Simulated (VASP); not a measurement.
# ZrCrF6 (Fm-3m) in VASP: single point with PBEsol+U

Aim: the single point of ZrCrF6 with PBEsol+U.

Everything below comes from runs of VASP 6.6.1. Logs are shortened: lines on timing, memory, paths and dates and some standing lists are left out, and cuts for length are marked.

**1. The cell of the first run**

It takes space group Fm-3m (No. 225, cubic). Conventional cell: a = 8.318 Å, b = 8.318 Å, c = 8.318 Å, α = 90.00°, β = 90.00°, γ = 90.00°. Within 2.7 Å of Zr (site symmetry m-3m) lie 6 F at 2.04 Å. Within 2.8 Å of Cr (site symmetry m-3m) lie 6 F at 2.12 Å. Within 2.7 Å of F (site symmetry 4mm) lie 1 Zr at 2.04 Å and 1 Cr at 2.12 Å. F (site symmetry 4mm) has 1 Zr at 2.04 Å and 1 Cr at 2.12 Å within 2.7 Å.

**2. Single point, PBEsol+U, collinear spin, antiferromagnetic start**

INCAR reads:

```
SYSTEM = ZrCrF6
  PREC = Accurate
  ENCUT = 520
  EDIFF = 1E-6
  ISMEAR = -1
  SIGMA = 0.1
  LREAL = Auto
  LASPH = .TRUE.
  NELM = 150
  ALGO = Normal
  ISIF = 2
  LWAVE = .FALSE.
  LCHARG = .FALSE.
  ISPIN = 2
  MAGMOM = 0 0 3.56 -3.56 0 0 -0.01 0.01 0 0 0.01 -0.01 0.01 -0.01 -0.01 0.01
  LORBIT = 11
  LMAXMIX = 4
  LDAU = .TRUE.
  LDAUTYPE = 1
  LDAUL = -1 2 -1
  LDAUU = 0 3.3 0
  LDAUJ = 0 0.5 0
  LDAUPRINT = 1
  GGA = PS
  NBANDS = 84
  KPAR = 4
```

KPOINTS reads:

```
Automatic mesh
0
G
  6 3 6
  0 0 0
```

POSCAR reads:

```
ZrCrF6
1.0
    0.0000000000      4.1588210000      4.1588210000
    8.3176420000      0.0000000000      8.3176420000
    8.3176420000      4.1588210000      4.1588210000
Zr Cr F
2 2 12
Direct
    0.5000000000      0.0000000000      0.5000000000
    0.5000000000      0.5000000000      0.5000000000
    0.0000000000      0.0000000000      0.0000000000
    0.0000000000      0.5000000000      0.0000000000
    0.7456510000      0.7543490000      0.7456510000
    0.7456510000      0.2543490000      0.7456510000
    0.2543490000      0.7543490000      0.7456510000
    0.2543490000      0.2543490000      0.7456510000
    0.2543490000      0.2456510000      0.2543490000
    0.2543490000      0.7456510000      0.2543490000
    0.2543490000      0.0000000000      0.7456510000
    0.2543490000      0.5000000000      0.7456510000
    0.7456510000      0.0000000000      0.2543490000
    0.7456510000      0.5000000000      0.2543490000
    0.7456510000      0.2456510000      0.2543490000
    0.7456510000      0.7456510000      0.2543490000
```

Potentials or basis: VASP PAW PBE potentials, release 64 (Zr_sv, Cr_pv, F).

On the command line:

```
$ cat potpaw_PBE.64/Zr_sv/POTCAR potpaw_PBE.64/Cr_pv/POTCAR potpaw_PBE.64/F/POTCAR > POTCAR
$ mpirun -np 4 vasp_std > vasp.out
```

OUTCAR:

```text
SYSTEM = ZrCrF6
   PREC = Accurate
   ENCUT = 520
   EDIFF = 1E-6
   ISMEAR = -1
   LREAL = Auto
   LASPH = .TRUE.
   NELM = 150
   ISIF = 2
   ISPIN = 2
   LORBIT = 11
   GGA = PS

 ion  position               nearest neighbor table
   1  0.500  0.000  0.500-   5 2.04   9 2.04  11 2.04  13 2.04   7 2.04  15 2.04
   2  0.500  0.500  0.500-   6 2.04  10 2.04  12 2.04  14 2.04   8 2.04  16 2.04
   3  0.000  0.000  0.000-   8 2.12  16 2.12  10 2.12  11 2.12  13 2.12   6 2.12
   4  0.000  0.500  0.000-   7 2.12  15 2.12   9 2.12  12 2.12  14 2.12   5 2.12
   5  0.746  0.754  0.746-   1 2.04   4 2.12
   6  0.746  0.254  0.746-   2 2.04   3 2.12
   7  0.254  0.754  0.746-   1 2.04   4 2.12
   8  0.254  0.254  0.746-   2 2.04   3 2.12
   9  0.254  0.246  0.254-   1 2.04   4 2.12
  10  0.254  0.746  0.254-   2 2.04   3 2.12
  11  0.254  0.000  0.746-   1 2.04   3 2.12
  12  0.254  0.500  0.746-   2 2.04   4 2.12
  13  0.746  0.000  0.254-   1 2.04   3 2.12
  14  0.746  0.500  0.254-   2 2.04   4 2.12
  15  0.746  0.246  0.254-   1 2.04   4 2.12
  16  0.746  0.746  0.254-   2 2.04   3 2.12

  LATTYP: Found a simple tetragonal cell.
 ALAT       =     5.8814610617
 C/A-ratio  =     1.4142135624

  Lattice vectors:

 A1 = (   0.0000000000,  -4.1588210000,   4.1588210000)
 A2 = (   0.0000000000,  -4.1588210000,  -4.1588210000)
 A3 = (   8.3176420000,   0.0000000000,   0.0000000000)

Analysis of symmetry for initial positions (statically):
=====================================================================
 Subroutine PRICEL returns following result:

  LATTYP: Found a face centered cubic cell.
 ALAT       =     8.3176420000
[... 12 lines left out ...]
 Subroutine GETGRP returns: Found 16 space group operations
 (whereof 16 operations were pure point group operations)
 out of a pool of 16 trial point group operations.

The static configuration has the point symmetry D_4h.

Analysis of symmetry for dynamics (positions and initial velocities):
=====================================================================
 Subroutine PRICEL returns following result:

  LATTYP: Found a face centered cubic cell.
 ALAT       =     8.3176420000
[... 12 lines left out ...]
 Subroutine GETGRP returns: Found 16 space group operations
 (whereof 16 operations were pure point group operations)
 out of a pool of 16 trial point group operations.

The dynamic configuration has the point symmetry D_4h.
[... 242 lines left out ...]
  o =  0.9404  v =  0.0000  0.0000  0.0000  0.0000  0.0000  1.0000  0.0000  0.0000  0.0000  0.0000      0.0000  0.0000  0.0000  0.0000  0.0000  0.0000  0.0000  0.0000  0.0000  0.0000
  o =  0.9749  v =  0.0000  0.0000  0.0000  0.0000  0.0000  0.0000 -0.0000  0.9031 -0.0000 -0.4294      0.0000  0.0000  0.0000  0.0000  0.0000  0.0000  0.0000  0.0000  0.0000  0.0000

 number of electron     131.9999972 magnetization       0.0000000

 Free energy of the ion-electron system (eV)
  ---------------------------------------------------
  ext. energy  EPLUGINS =         0.00000000
  ---------------------------------------------------
  free energy    TOTEN  =      -109.88857984 eV

  energy without entropy =     -109.88641683  energy(sigma->0) =     -109.88749834

 E-fermi :   2.0739     XC(G=0):  -7.9684

 val. band max:        1.5039978567   @ k =   0.5000   0.0000   0.0000
 cond. band min:       2.6205452450   @ k =   0.0000   0.0000   0.0000
 fundamental gap:      1.1165473883
 Fermi energy:         2.0739137687

 spin component 1

 k-point     1 :       0.0000    0.0000    0.0000
  band No.  band energies     occupation
      1     -49.3857      1.00000
      2     -49.3817      1.00000
      3     -42.9724      1.00000
      4     -42.3207      1.00000
      5     -42.1934      1.00000
      6     -39.7553      1.00000
[... 3881 lines left out ...]
     77       5.4070      0.00000
     78       5.6179      0.00000

 [... further k-points ...]

 [bands above 78 left out]

------------------------ aborting loop because EDIFF is reached ----------------------------------------

  FORCE on cell =-STRESS in cart. coord.  units (eV):
  Direction    XX          YY          ZZ          XY          YZ          ZX
  --------------------------------------------------------------------------------------
  -------------------------------------------------------------------------------------
  Total       -5.3677797    -11.6930404     -4.0922398      0.0000000     -0.0000000      0.0000000
  in kB      -29.8905970    -65.1129475    -22.7877257      0.0000000     -0.0000000      0.0000000
  external PRESSURE =     -39.2637567 kB  Pullay stress =       0.0000000 kB

 VOLUME and BASIS-vectors are now :
 -----------------------------------------------------------------------------
  energy-cutoff  :      520.00
  volume of cell :      287.72
      direct lattice vectors                 reciprocal lattice vectors
     0.000000000  4.158821000  4.158821000    -0.120226381  0.120226381  0.120226381
     8.317642000  0.000000000  8.317642000     0.000000000 -0.120226381  0.120226381
     8.317642000  4.158821000  4.158821000     0.120226381  0.120226381 -0.120226381

 POSITION                                       TOTAL-FORCE (eV/Angst)
 -----------------------------------------------------------------------------------
      4.15882      4.15882      4.15882        -0.000000      0.000000     -0.000000
      8.31764      4.15882      8.31764        -0.000000      0.000000     -0.000000
      0.00000      0.00000      0.00000        -0.000000     -0.000000     -0.000000
      4.15882      0.00000      4.15882        -0.000000      0.000000     -0.000000
     12.47646      6.20206     12.47646         0.000000      0.331280     -0.000000
      8.31764      6.20206      8.31764         0.000000      0.331280     -0.000000
[... 8 lines left out ...]
      4.15882      4.15882      6.20206        -0.000000      0.000000     -0.905152
      8.31764      4.15882     10.36088        -0.000000      0.000000     -0.905152
 -----------------------------------------------------------------------------------
    total drift:                                0.000000      0.000000      0.000000

  FREE ENERGIE OF THE ION-ELECTRON SYSTEM (eV)
  ---------------------------------------------------
  free  energy   TOTEN  =      -109.8885798405 eV

  energy  without entropy=     -109.8864168329  energy(sigma->0) =     -109.88749834

 total charge

# of ion       s       p       d       tot
------------------------------------------
    1        2.169   6.061   1.268   9.498
    2        2.169   6.061   1.268   9.498
    3        0.146   6.138   4.052  10.337
    4        0.146   6.138   4.052  10.337
    5        1.732   4.362   0.000   6.093
    6        1.732   4.362   0.000   6.093
[... 8 lines left out ...]
   15        1.735   4.359   0.000   6.094
   16        1.735   4.359   0.000   6.094
--------------------------------------------------
tot         25.433  76.723  10.641 112.797

 magnetization (x)

# of ion       s       p       d       tot
------------------------------------------
    1        0.000   0.000  -0.006  -0.006
    2       -0.000  -0.000   0.006   0.006
    3        0.017   0.017   3.694   3.728
    4       -0.017  -0.017  -3.694  -3.728
    5        0.001   0.004   0.000   0.005
    6       -0.001  -0.004   0.000  -0.005
[... 8 lines left out ...]
   15       -0.002  -0.008   0.000  -0.010
   16        0.002   0.008   0.000   0.010
--------------------------------------------------
tot          0.000   0.000   0.000   0.000
```

stdout:

```text
POSCAR found type information on POSCAR ZrCrF
 POSCAR found :  3 types and      16 ions
 scaLAPACK will be used
 -----------------------------------------------------------------------------
|                                                                             |
|                                                                             |
|     You enforced a specific xc type in the INCAR file but a different       |
|     I HOPE YOU KNOW WHAT YOU ARE DOING!                                     |
|                                                                             |
 -----------------------------------------------------------------------------

 LDA part: xc-table for (Slater+PW92), standard interpolation
 POSCAR, INCAR and KPOINTS ok, starting setup
 FFT: planning ... GRIDC
 FFT: planning ... GRID_SOFT
 FFT: planning ... GRID
 WAVECAR not read
 entering main loop
```

Run time: 32 min. Hardware: 4 MPI ranks of Intel Xeon 6975P-C (Granite Rapids), shared host; peak memory 1.5 GiB.

Results:

| Property | Result |
| --- | --- |
| Free energy | -109.8886 eV |
| Pressure | -3.9 GPa |
| Largest force | 0.905 eV/Å |
| Band gap on the k mesh | 1.12 eV |
| Net moment | 0.00 μB per cell |
| Site moments | Zr -0.01, +0.01; Cr +3.73, -3.73; F +0.01, -0.01 (each value once) μB |
| Valence electrons inside the program's atomic spheres | Zr 9.50; Cr 10.34; F 6.09 |

Forces in eV/Å, atoms in the order of the input:
```
Zr   0.000  0.000  0.000
Zr   0.000  0.000  0.000
Cr   0.000  0.000  0.000
Cr   0.000  0.000  0.000
F    0.000  0.331  0.000
F    0.000  0.331  0.000
F    0.000  0.000  0.905
F    0.000  0.000  0.905
F    0.000 -0.331  0.000
F    0.000 -0.331  0.000
F   -0.695  0.000  0.000
F   -0.695  0.000  0.000
F    0.695  0.000  0.000
F    0.695  0.000  0.000
F    0.000  0.000 -0.905
F    0.000  0.000 -0.905
```

Stress tensor (GPa, compression positive):
```
-2.99  0.00  0.00
 0.00 -6.51  0.00
 0.00  0.00 -2.28
```

Levels at points of the mesh, in eV from the valence-band top:
Spin up:
| k point | band 63 | band 64 | band 65 | band 66 | band 67 | band 68 | band 69 | band 70 |
| --- | --- | --- | --- | --- | --- | --- | --- | --- |
| (0.00, 0.00, 0.00) | -2.38 | -2.34 | -1.27 | -0.42 | 1.12 | 1.81 | 1.92 | 2.03 |
| (0.50, 0.00, 0.00) | -2.32 | -2.14 | -1.20 | 0.00 | 1.54 | 2.00 | 2.01 | 2.06 |
| (0.50, 0.00, 0.50) | -2.38 | -2.07 | -1.27 | -0.40 | 1.21 | 1.94 | 2.04 | 2.12 |
Spin down:
```csv
k point,band 62,band 63,band 64,band 65,band 66,band 67,band 68,band 69,band 70,band 71
"(0.00, 0.00, 0.00)",-4.64,-2.38,-2.34,-1.27,-0.42,1.12,1.81,1.92,2.03,2.09
"(0.50, 0.00, 0.00)",-4.89,-2.32,-2.14,-1.20,0.00,1.54,2.00,2.01,2.06,2.07
"(0.50, 0.00, 0.50)",-4.64,-2.38,-2.07,-1.27,-0.40,1.21,1.94,2.04,2.12,2.12
```

Eigenvalues of the final occupation matrices:
| site | spin | trace | eigenvalues |
| --- | --- | --- | --- |
| site 3 d | 1 | 3.89 | 0.10 0.93 0.94 0.94 0.97 |
| site 3 d | 2 | 0.18 | 0.01 0.02 0.02 0.06 0.08 |
| site 4 d | 1 | 0.18 | 0.01 0.02 0.02 0.06 0.08 |
| site 4 d | 2 | 3.89 | 0.10 0.93 0.94 0.94 0.97 |

Caveat: the cell stands under tension; the PAW data sets were made with another functional, which shifts forces and pressure a little; an odd mesh through Γ misses points on the zone boundary, where band edges can lie.
